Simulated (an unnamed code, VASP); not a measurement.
# AlAs: VASP beside the unnamed code

Wanted: the spread between two codes on one cell, functional and k mesh.

Main program and level: unnamed code; plane waves, with VASP 6.6.1 beside it; zone-centre phonons at LDA and relaxation of cell and atoms at HSE06.

**1. Set-up**

Symmetry: F-43m, No. 216, cubic system. The conventional cell has a = 5.638 Å, b = 5.638 Å, c = 5.638 Å, α = 90.00°, β = 90.00°, γ = 90.00°. Nearest to As lie 4 Al at 2.44 Å. Nearest to Al lie 4 As at 2.44 Å. Farther neighbours are not listed.

Coordinates:

```cif
data_structure
_symmetry_space_group_name_H-M 'F-43m'
_symmetry_Int_Tables_number 216
_cell_length_a 5.6376
_cell_length_b 5.6376
_cell_length_c 5.6376
_cell_angle_alpha 90.000
_cell_angle_beta 90.000
_cell_angle_gamma 90.000
_cell_volume 179.18
loop_
_atom_site_label
_atom_site_type_symbol
_atom_site_symmetry_multiplicity
_atom_site_Wyckoff_symbol
_atom_site_fract_x
_atom_site_fract_y
_atom_site_fract_z
_atom_site_occupancy
As1 As 4 c 0.25000 0.25000 0.25000 1
Al1 Al 4 a 0.00000 0.00000 0.00000 1
```

**2. The unnamed code: zone-centre phonons, LDA**

The unnamed code runs on its default PAW (the set named soft_2) files.

Second derivatives magnify differences that forces hide, and they need a tight electronic threshold.

input.yaml

```yaml
crystal:
  lattice:
    - [0.0, 2.8188019897, 2.8188019897]
    - [2.8188019897, 0.0, 2.8188019897]
    - [2.8188019897, 2.8188019897, 0.0]
  atoms:
    - { symbol: As, position: [0.75, 0.75, 0.75] }
    - { symbol: Al, position: [0.0, 0.0, 0.0] }
hamiltonian:
  xc: lda
  pseudopotentials: { kind: paw }
kpoints:
  mp_grid: { grid: [10, 10, 10] }
scf:
  occupations: { method: fixed }
phonons:
  method: dfpt
  qpoints: [[0, 0, 0]]
  dielectric: true
  rigid_motions: translations
```

Started as:

```
> dft run input.yaml --threads 4 --pin off --max-ram 9216MiB --backend cpu --events-out ev --progress --plain --runs-dir out
```

Numbers of over 12 decimals in the logs are rounded to 6 here.

Log:

```text
Engine: dft, aarch64-unknown-linux-gnu
Pseudopotentials: kind: paw
Pseudopotential: As, paw, valence charge 15, recommended cutoff 420 eV (normal), As.paw
Pseudopotential: Al, paw, valence charge 3, recommended cutoff 420 eV (normal), Al.paw
Functional definition: SPW92
  exchange = slater_x
  correlation = pw_c
Crystal: 2 atoms, lattice volume = 44.794 Å³
Basis set: ecut = 420 eV, 893 PW (Γ), exchange–correlation on 54×54×54 points (8 copies of the dense FFT grid, shifted against one another)
Bands: 13, of which v1, the nominal top of the filled ones, is band 9 counted from 1 (8 counted from 0)
Symmetry: 24 space group operations
k-points: 171 of 1000 (irreducible under 4 space group operations, time reversal used)
Non-local potential: As, projectors of the file, l = 0: 2, l = 1: 2, l = 2: 3, l = 3: 1
Non-local potential: Al, projectors of the file, l = 0: 2, l = 1: 2, l = 2: 1
PAW form: soft (Blöchl's): semilocal exchange-correlation on the pseudo side does not see the compensation charge
PAW frozen core: As, regenerated for the run's functional, and the local potential with it (the file was generated under x = pbe(κ = 0.804, μ = 0.219515), c = pbe(β = 0.066725))
PAW frozen core: Al, regenerated for the run's functional, and the local potential with it (the file was generated under x = pbe(κ = 0.804, μ = 0.219515), c = pbe(β = 0.066725))
PAW one-centre angular grid: As, 590 points (default); XC on 64 Gauss nodes
PAW one-centre angular grid: Al, 110 points (default); XC on 64 Gauss nodes
Initial density: superposition of atomic densities (neutral atoms: chi_scale 0, normalization atom), corrected by the library's trained network
Initial wavefunctions: pseudopotential atomic-orbital guess
Functional: x = slater, c = lda
SCF iter   1: F=—  HF=-5287.492512 eV  |F-HF|=—  |Δ(HF+E_count)|=         —  Δρ=4.00e-3  dr2=3.90e-3  ethr=1.77e-3  ⟨swp⟩=4.8  Hψ=11507  notcnv=0  defer=318
preconditioner: auto → none  [insulator: Δε(μ)=1.323 eV  Ē_g=9.920 eV  n_scr=14 (ndim 8)  ℏωp=15.7 eV  f_vac=0.005  ε∞_Penn≈3.5]
SCF iter   2: F=—  HF=-5287.491409 eV  |F-HF|=—  |Δ(HF+E_count)|=   1.10e-3  Δρ=2.02e-3  dr2=8.60e-4  ethr=2.16e-5  ⟨swp⟩=2.0  Hψ=4049  notcnv=0  defer=332
SCF iter   3: F=—  HF=-5287.491303 eV  |F-HF|=—  |Δ(HF+E_count)|=   1.06e-4  Δρ=2.09e-4  dr2=3.01e-5  ethr=4.78e-6  ⟨swp⟩=1.5  Hψ=2314  notcnv=0  defer=291
SCF iter   4: F=—  HF=-5287.491295 eV  |F-HF|=—  |Δ(HF+E_count)|=   7.66e-6  Δρ=2.97e-5  dr2=3.04e-7  ethr=1.67e-7  ⟨swp⟩=2.0  Hψ=2745  notcnv=0  defer=2
SCF iter   5: F=—  HF=-5287.491295 eV  |F-HF|=—  |Δ(HF+E_count)|=   3.29e-7  Δρ=9.66e-6  dr2=4.86e-8  ethr=1.69e-9  ⟨swp⟩=2.0  Hψ=3762  notcnv=0
SCF iter   6: F=—  HF=-5287.491295 eV  |F-HF|=—  |Δ(HF+E_count)|=   1.00e-7  Δρ=2.97e-6  dr2=4.75e-9  ethr=2.70e-10  ⟨swp⟩=2.0  Hψ=3762  notcnv=0
SCF iter   7: F=—  HF=-5287.491295 eV  |F-HF|=—  |Δ(HF+E_count)|=   6.08e-9  Δρ=4.87e-7  dr2=1.44e-10  ethr=2.64e-11  ⟨swp⟩=2.0  Hψ=3762  notcnv=0
SCF iter   8: F=-5287.491295 eV  HF=-5287.491295 eV  |F-HF|=9.09e-13  |Δ(HF+E_count)|=  1.62e-10  Δρ=1.11e-7  dr2=2.86e-12  ethr=1.00e-12  ⟨swp⟩=7.4  Hψ=12677  notcnv=0
SCF 1 converged in 8 iterations: F = -5287.491295 eV  dr2 = 2.86e-12
  greatest PAW one-centre occupation: 0.999 electrons in one spin orbital (limit 2), on the As atom at site 0 (counted from 0), in its partial waves of l = 2
NSCF: frozen V_eff on 2 k-points
DFPT response loops at Γ: preconditioner auto → none (the input reference at scf.mixing.eps_inf says where Resta's filter doesn't serve); β = 0.50; Broyden in place of MSR1
── the response to a field inside a basis, on 10×10×10 k-points: an SCF that follows is theirs, and a resumed run solves both again ──
Bands: 10, of which v1, the nominal top of the filled ones, is band 9 counted from 1 (8 counted from 0)
k-points: 110 of 1000 (irreducible under 6 space group operations, time reversal used)
Initial density: handed on by an earlier stage of this run
Initial wavefunctions: pseudopotential atomic-orbital guess (no wavefunctions were taken with the density)
Eigensolver: Dense (110 Hₖ)
SCF iter   1: F=—  HF=-5287.489850 eV  |F-HF|=—  |Δ(HF+E_count)|=         —  Δρ=6.58e-5  dr2=9.34e-7  ethr=1.00e-1
preconditioner: auto → none  [insulator: Δε(μ)=1.466 eV  Ē_g=7.694 eV  n_scr=14 (ndim 8)  ℏωp=15.7 eV  f_vac=0.001  ε∞_Penn≈5.2]
SCF iter   2: F=—  HF=-5287.489849 eV  |F-HF|=—  |Δ(HF+E_count)|=   1.17e-6  Δρ=4.11e-5  dr2=4.24e-7  ethr=5.19e-9
SCF iter   3: F=-5287.489849 eV  HF=-5287.489849 eV  |F-HF|=3.42e-8  |Δ(HF+E_count)|=   2.06e-8  Δρ=1.40e-5  dr2=5.51e-8  ethr=2.35e-9
SCF 1 converged in 3 iterations: F = -5287.489849 eV  dr2 = 5.51e-8
DFPT response loops at Γ: mixed as the last ones told, above
WARN: field response: ε∞ stands inside a basis, on 10×10×10 points; the force constants stand on the 10×10×10 k-mesh, whose period is 12.36 times the interband length at k = (0.0000, 0.0000, 0.0000), direct gap 1.946 eV, under 14: take them and everything formed from them as unconverged, and compare with a denser kpoints.mp_grid
SCF converged after 8 iterations
Free energy (F): -5287.491295 eV
Harris-Foulkes:  -5287.491295 eV  (|F-HF|=9.09e-13)
Internal energy: -5287.491295 eV  (E = F + TS)
E sigma→0 (E₀):  -5287.491295 eV
Fermi energy:    6.255029 eV
--- Per-component energies (eV) ---
  E_band       = -270.307967
  E_kinetic    = 127.668258
  E_local      = -2112.916715  (includes V_loc(G=0)·N_el)
  E_nonlocal   = -654.091349
  E_hartree    = 1128.077478
  E_xc         = -118.565613
  E_vxc        = -109.268794  (∫ρ·V_xc dr)
  E_paw        = -2197.466125  (= ΣΔE_a)
  E_vpaw       = 222.145700  (= ΣTr[D̂ρ^β])
  E_aug_tail   = 0.000003  (compensation charges beyond the density's cutoff)
  E_ewald      = -1462.328179
  E_core_change = 2.130947  (= ΣΔE_core)
  E_smearing   = -0.000000  (= −TS)
  E_closure    = 0.000000  (closes the sum)
  Σ components = -5287.491295   (vs F -5287.491295, Δ=0.00e0)
--- Band table (eV; the first three rows and the last of 171) ---
  k-point 0: bands = [... 5 lower, -5.7233, 6.2550, 6.2550, 6.2550, 8.2012, 10.5443, 10.5443, 10.5443]
  k-point 1: bands = [... 5 lower, -5.6240, 5.1950, 6.1469, 6.1469, 8.8651, 10.7320, 10.7368, 10.7368]
  k-point 2: bands = [... 5 lower, -5.3394, 3.5862, 5.9035, 5.9035, 8.9509, 11.0833, 11.0833, 11.8893]
  k-point 170: bands = [... 5 lower, -3.7740, 1.1390, 2.9016, 3.7918, 10.3227, 11.2188, 12.4221, 12.9673]
--- Phonons (Γ-DFPT): 2 representative perturbations + reference, on 171 of 1000 k-points (Σ response iterations 6) ---
  k mesh reduced under 4 symmetry operations, with k and −k counted as one. Each operation leaves every solved perturbation unchanged. A smaller set is not considered because the run solves the response to a homogeneous field
  ASR residual: 1.317e-4 → 0.000e0 eV/Å²; symmetrization residual: 2.559e-6 eV/Å²
  ASR residual per site (eV/Å²): 1.32e-4 2.07e-5
  Γ frequencies (cm⁻¹): 0.00 0.00 0.00 356.54 356.54 356.54
  ε∞ (high-frequency dielectric tensor):
        9.469598    -0.000000     0.000000
       -0.000000     9.469598     0.000000
        0.000000     0.000000     9.469598
  ε⁰ (static dielectric tensor: ions relaxed, cell fixed):
       11.485930    -0.000000     0.000000
       -0.000000    11.485930     0.000000
        0.000000     0.000000    11.485930
  ε⁰ − ε∞ (ionic part):
        2.016332    -0.000000     0.000000
       -0.000000     2.016332     0.000000
        0.000000     0.000000     2.016332
  softest optical mode at Γ: 356.54 cm⁻¹; the repairs (sum rule, projections) moved no ω² at Γ by more than (0.80 cm⁻¹)²
  Born effective charges Z* (e; rows j = field, columns β = displacement):
    site 0:
        -2.15148    0.00000   -0.00000
         0.00000   -2.15148   -0.00000
        -0.00000   -0.00000   -2.15148
    site 1:
         2.15148   -0.00000    0.00000
        -0.00000    2.15148    0.00000
         0.00000    0.00000    2.15148
  Z* charge neutrality: 1.027e-4 e pre-enforcement
  solved inside a basis spanned on kpoints, on 10×10×10 k-points, its susceptibility summed on 14×14×14: ε∞ is read to err by 4.1e-2, Z* by 1.6e-2 e (field_mesh: kpoints solves on kpoints); Z* is corrected for what the basis lacks
  optical modes at Γ without the LO–TO term, one row a degenerate level:
      ω (cm⁻¹)  modes    IR ((D/Å)²/amu)
        356.54      3            16.1500
  optical modes at Γ + LO–TO along q̂ = [1.0000, 0.0000, 0.0000]:
      ω (cm⁻¹)  modes    IR ((D/Å)²/amu)
        356.54      2            10.7667
        392.67      1             5.3833
  optical modes at Γ + LO–TO along q̂ = [0.0000, 1.0000, 0.0000]:
      ω (cm⁻¹)  modes    IR ((D/Å)²/amu)
        356.54      2            10.7667
        392.67      1             5.3833
  optical modes at Γ + LO–TO along q̂ = [0.0000, 0.0000, 1.0000]:
      ω (cm⁻¹)  modes    IR ((D/Å)²/amu)
        356.54      2            10.7667
        392.67      1             5.3833
--- Phonons (arbitrary-q DFPT): 1 explicit q-point ---
  q = [0, 0, 0] (of the zone-centre solve; hermiticity 5.52e-7, symmetrization 7.86e-13): -0.00 -0.00 -0.00 356.54 356.54 356.54
  sum rule: each row above includes the acoustic sum rule's correction from the zone centre's row sums; it moved no ω² by more than (0.69 cm⁻¹)²
```

Elapsed: 27 s, on 4 threads of Arm Neoverse V1, shared host; peak memory 0.64 GiB; 92 s of CPU time.

(Continued in part 2 of 3.)

[Lines on the potential files, build, host, timing and source positions are cut from VASP's logs without a mark.]

[Logs are printed without paths, hosts, clocks, repeated set-up lines and the standing remarks that a program may print on its own settings, such as how far it seeks lower states.]

[Hosts, paths, dates, database ids (printed as entryN), source tags and the programs' standing remarks are cut or masked in the printed files.]
